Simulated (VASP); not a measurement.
Write the native input for VASP 6.6.1 that does the following.

```
Task                   : single point
Functional             : PBEsol
Potentials or basis    : VASP PAW PBE potentials, release 64 (Te, Pb_d, S)
Cutoff                 : 520 eV
k mesh                 : 9 × 9 × 9
Occupations            : gaussian, width 0.02 eV
Spin                   : no spin polarisation
Dipole correction      : no
Further INCAR settings : ALGO = Fast; EDIFF = 1e-06; NBANDS = 28
```

The structure of TePb2S lies in POSCAR:

```
TePb2S
1.0
    2.1813609489      1.2594093311      7.1144501659
   -2.1813609489      1.2594093311      7.1144501659
    0.0000000000     -2.5188186622      7.1144501659
Te Pb S
1 2 1
Direct
    0.5000000000      0.5000000000      0.5000000000
    0.7412310550      0.7412310550      0.7412310550
    0.2587689450      0.2587689450      0.2587689450
    0.0000000000      0.0000000000      0.0000000000
```

The cell comes from a database or a generator and needn't be the stable form of this composition.

One way to write it, as run:

INCAR

```
SYSTEM = TePb2S
PREC     = Accurate       ! precision mode
ENCUT    = 520            ! plane-wave cutoff, eV
EDIFF    = 1E-6           ! SCF threshold, eV
ISMEAR   = 0              ! smearing method
SIGMA    = 0.02           ! smearing width, eV
LREAL    = .False.        ! projectors in reciprocal space
LASPH    = .True.         ! aspherical terms in the spheres
NELM     = 100            ! most SCF steps
ALGO     = Fast           ! electronic algorithm
ISIF     = 2              ! what is computed and relaxed
LWAVE    = .False.        ! write WAVECAR
LCHARG   = .False.        ! write CHGCAR
GGA      = PS             ! functional
NBANDS   = 28             ! bands
```

KPOINTS

```
regular mesh
0
Gamma
  9 9 9
  0 0 0
```

Potentials or basis: VASP PAW PBE potentials, release 64 (Te, Pb_d, S).

Command:

```sh
$ cat potpaw_PBE.64/Te/POTCAR potpaw_PBE.64/Pb_d/POTCAR potpaw_PBE.64/S/POTCAR > POTCAR
$ mpirun -np 1 vasp_std > vasp.out
```

Results of the run:

```
Pressure               : 0.0 GPa
Band gap on the k mesh : 0.53 eV, direct
```

Caveat: the PAW data sets were made with another functional, which shifts forces and pressure a little; spin-orbit coupling is left out, which as a rule narrows the gap of such compounds by several tenths of an eV; an odd mesh through Γ misses points on the zone boundary, where band edges often lie.

It took 14 min on 1 thread of Intel(R) Xeon(R) Platinum 8488C (Sapphire Rapids), on a shared host, peak memory 0.6 GiB.
